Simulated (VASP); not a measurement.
A run of VASP 6.6.1:

INCAR

```
PREC     = Accurate       # precision mode
ENCUT    = 900            # plane-wave cutoff, eV
EDIFF    = 1E-8           # SCF threshold, eV
ISMEAR   = 1              # smearing method
SIGMA    = 0.1            # smearing width, eV
LREAL    = F              # projectors in reciprocal space
LASPH    = T              # aspherical terms in the spheres
NELM     = 100            # most SCF steps
ALGO     = Normal         # electronic algorithm
ISIF     = 2              # what is computed and relaxed
LWAVE    = F              # write WAVECAR
LCHARG   = F              # write CHGCAR
METAGGA  = R2SCAN         # meta-GGA
LMIXTAU  = T            
ADDGRID  = F
```

Contents of KPOINTS:

```
Automatic mesh
0
Gamma
  18 18 18
```

The input POSCAR:

```
TiTc
1.0
    3.1100000000      0.0000000000      0.0000000000
    0.0000000000      3.1100000000      0.0000000000
    0.0000000000      0.0000000000      3.1100000000
Tc Ti
1 1
Direct
    0.0000000000      0.0000000000      0.0000000000
    0.5000000000      0.5000000000      0.5000000000
```

Potentials or basis: VASP PAW PBE potentials, release 64 (Tc, Ti).

The run is started by

```bash
$ cat potpaw_PBE.64/Tc/POTCAR potpaw_PBE.64/Ti/POTCAR > POTCAR
$ mpirun -np 1 vasp_std > vasp.out
```

Hardware: 1 thread of Intel(R) Xeon(R) 6975P-C (Granite Rapids), on a shared host.

**Question.** Estimate the wall time of this run.

**Answer.** It took 3.9 min on 1 thread of Intel(R) Xeon(R) 6975P-C (Granite Rapids), with other jobs on the host, peak memory 0.34 GiB. Counts: scf iterations 21, k points 220.
